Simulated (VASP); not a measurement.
# Si15B (a cell with a defect) in VASP: further runs, part 2 of 2

VASP 6.6.1.

### Step 4. Single point, r2SCAN

POSCAR

```
Si15B
1.0
   -5.4697269702      5.4697269702      5.4697269702
    5.4697269702     -5.4697269702      5.4697269702
    5.4697269702      5.4697269702     -5.4697269702
Si B
30 2
Direct
    0.0028415355      0.0073286445      0.2501694442
    0.0028173430      0.2502538642      0.0071709454
    0.0074078501      0.5005950940      0.7449227451
    0.0074469212      0.7450149514      0.5004606120
    0.2473697865     -0.0007377470     -0.0008677565
    0.2531393696      0.2576004806      0.7507862171
    0.2531442231      0.7509067665      0.2574717267
    0.4961018468     -0.0061580535      0.7434228833
    0.4961725847      0.2815623072      0.5004711104
    0.4961976317      0.5005908552      0.2814390138
    0.4961473417      0.7435750534     -0.0061905030
    0.7487121129      0.0019303421      0.5004763154
    0.7629623920      0.2561315668      0.2560089430
    0.7487238690      0.5006041977      0.0018149510
    0.7151928564      0.7196182547      0.7194816862
    0.0031705146     -0.0007895274      0.5004717409
    0.0366531169      0.2815736351      0.2814183608
    0.0031866594      0.5005785057     -0.0008866771
   -0.0110968576      0.7450570625      0.7449269433
    0.2557629850      0.0073125967      0.2574968065
    0.2557813259      0.2576425810      0.0071911334
    0.2557053595      0.5005864976      0.7196110953
    0.2557046217      0.7195746458      0.5004262223
    0.5045225270      0.0019127824      0.0018085511
    0.4987324375      0.2502730209      0.7434476418
    0.4987432312      0.7435551078      0.2501742562
    0.7490481299     -0.0061370689      0.7507838441
    0.7444662976      0.2561365768      0.5004686282
    0.7444572936      0.5005780268      0.2559921438
    0.7490811389      0.7509361804     -0.0062424002
    0.2758695850      0.5005495015      0.5005759607
    0.4758572533      0.5005915665      0.5004434125
```

INCAR.step1

```
PREC = Accurate
ENCUT = 460
ISMEAR = -1
SIGMA = 0.01
LREAL = Auto
LASPH = T
NELM = 120
NELECT = 128.0
NBANDS = 85
GGA = PE
ALGO = Normal
EDIFF = 1E-5
LWAVE = T
LCHARG = F
GGA_COMPAT = F
```

INCAR.step2

```
PREC = Accurate
ENCUT = 460
EDIFF = 1E-6
ISMEAR = -1
SIGMA = 0.01
LREAL = Auto
LASPH = T
NELM = 120
ALGO = Normal
ISIF = 2
LWAVE = F
LCHARG = F
METAGGA = R2SCAN
LMIXTAU = T
NELECT = 128.0
NBANDS = 85
ISTART = 1
GGA_COMPAT = F
```

KPOINTS

```
Automatic mesh
0
Gamma
  1 1 1
  0.25 0.25 0.25
```

Potentials or basis: VASP PAW PBE potentials, release 64 (Si, B).

Run with:

```sh
$ cat potpaw_PBE.64/Si/POTCAR potpaw_PBE.64/B/POTCAR > POTCAR
$ cp INCAR.step1 INCAR
$ mpirun -np 1 vasp_std > vasp.out
$ cp INCAR.step2 INCAR
$ mpirun -np 1 vasp_std > vasp.out
```

OUTCAR:

```text
PREC = Accurate
   ENCUT = 460
   EDIFF = 1E-6
   ISMEAR = -1
   LREAL = Auto
   LASPH = T
   NELM = 120
   ISIF = 2
   METAGGA = R2SCAN
   NELECT = 128.0
   ISTART = 1

 ion  position               nearest neighbor table
   1  0.003  0.007  0.250-  20 2.37  16 2.40  17 2.41  30 2.42
   2  0.003  0.250  0.007-  21 2.37  18 2.40  17 2.41  27 2.42
   3  0.007  0.501  0.745-  28 2.38  19 2.38  18 2.42  22 2.44
[... 341 lines left out ...]
  -------------------------------------------------------------------------------------
  Total       -4.9825310     -4.9834129     -4.9772779      0.1633141     -0.1585927      0.1637399
  in kB      -12.1956136    -12.1977721    -12.1827557      0.3997397     -0.3881834      0.4007821
  external PRESSURE =     -12.1920471 kB  Pullay stress =       0.0000000 kB

 VOLUME and BASIS-vectors are now :
 -----------------------------------------------------------------------------
  energy-cutoff  :      460.00
  volume of cell :      654.57
      direct lattice vectors                 reciprocal lattice vectors
    -5.469726970  5.469726970  5.469726970     0.000000000  0.091412241  0.091412241
     5.469726970 -5.469726970  5.469726970     0.091412241  0.000000000  0.091412241
     5.469726970  5.469726970 -5.469726970     0.091412241  0.091412241  0.000000000

 POSITION                                       TOTAL-FORCE (eV/Angst)
 -----------------------------------------------------------------------------------
      1.39290      1.34382     -1.31273        -0.001701      0.028325      0.003372
      1.39263     -1.31419      1.34501        -0.001474      0.003736      0.031769
      6.77212      1.37692     -1.29589         0.015698     -0.037826     -0.016301
      6.77168     -1.29691      1.37838         0.017960     -0.017683     -0.037813
      9.57763      1.35233      1.35376         0.010707      0.005774      0.005687
      4.13100      4.08219     -1.31299        -0.028307      0.005153      0.004107
[... 24 lines left out ...]
      3.96695      1.50908      1.50879         0.070756     -0.079896     -0.067741
      2.87258      2.60200      2.60362        -0.075547      0.080248      0.073760
 -----------------------------------------------------------------------------------
    total drift:                               -0.015810      0.008090      0.009492

  FREE ENERGIE OF THE ION-ELECTRON SYSTEM (eV)
  ---------------------------------------------------
  free  energy   TOTEN  =      -262.1116564944 eV

  energy  without entropy=     -262.1116564944  energy(sigma->0) =     -262.11165649
```

Wall time 8.4 min (1 thread of Intel Xeon 8481C, shared host); peak memory 0.76 GiB.

What came out:

```
Free energy   : -262.1117 eV
Largest force : 0.133 eV/Å
```

Forces on the atoms (eV/Å):
```
Si  -0.002  0.028  0.003
Si  -0.001  0.004  0.032
Si   0.016 -0.038 -0.016
Si   0.018 -0.018 -0.038
Si   0.011  0.006  0.006
Si  -0.028  0.005  0.004
Si  -0.029  0.007  0.003
Si  -0.003  0.029  0.005
Si  -0.068  0.068 -0.076
Si  -0.066 -0.077  0.066
Si  -0.004  0.003  0.030
Si  -0.006  0.006 -0.013
Si   0.037 -0.015 -0.016
Si  -0.006 -0.014  0.005
Si   0.076  0.069  0.068
Si   0.007 -0.010  0.012
Si  -0.078 -0.066 -0.072
Si   0.007  0.009 -0.010
Si  -0.034  0.014  0.013
Si   0.002 -0.027  0.002
Si   0.000  0.003 -0.030
Si   0.066  0.075 -0.065
Si   0.072 -0.067  0.078
Si  -0.010 -0.008 -0.008
Si   0.025 -0.003  0.002
Si   0.026  0.002 -0.002
Si   0.000 -0.027 -0.001
Si  -0.012  0.008  0.033
Si  -0.011  0.035  0.009
Si   0.000 -0.001 -0.029
B    0.071 -0.080 -0.068
B   -0.076  0.080  0.074
```

Levels at points of the mesh, in eV from the Fermi level:
```
           k point  band 62  band 63  band 64  band 65  band 66  band 67
(0.25, 0.25, 0.25)    -0.35    -0.28    -0.28     1.93     1.93     1.98
```

Caveat: the k points lie up to 0.81 Å⁻¹ apart, too coarse for converged energies, forces and pressures; the cell carries a net charge on a neutralising background, which shifts energy and pressure; the cell is charged against a uniform background, so pressure and absolute levels hang on convention; the PAW data sets were made with another functional, which shifts forces and pressure a little.
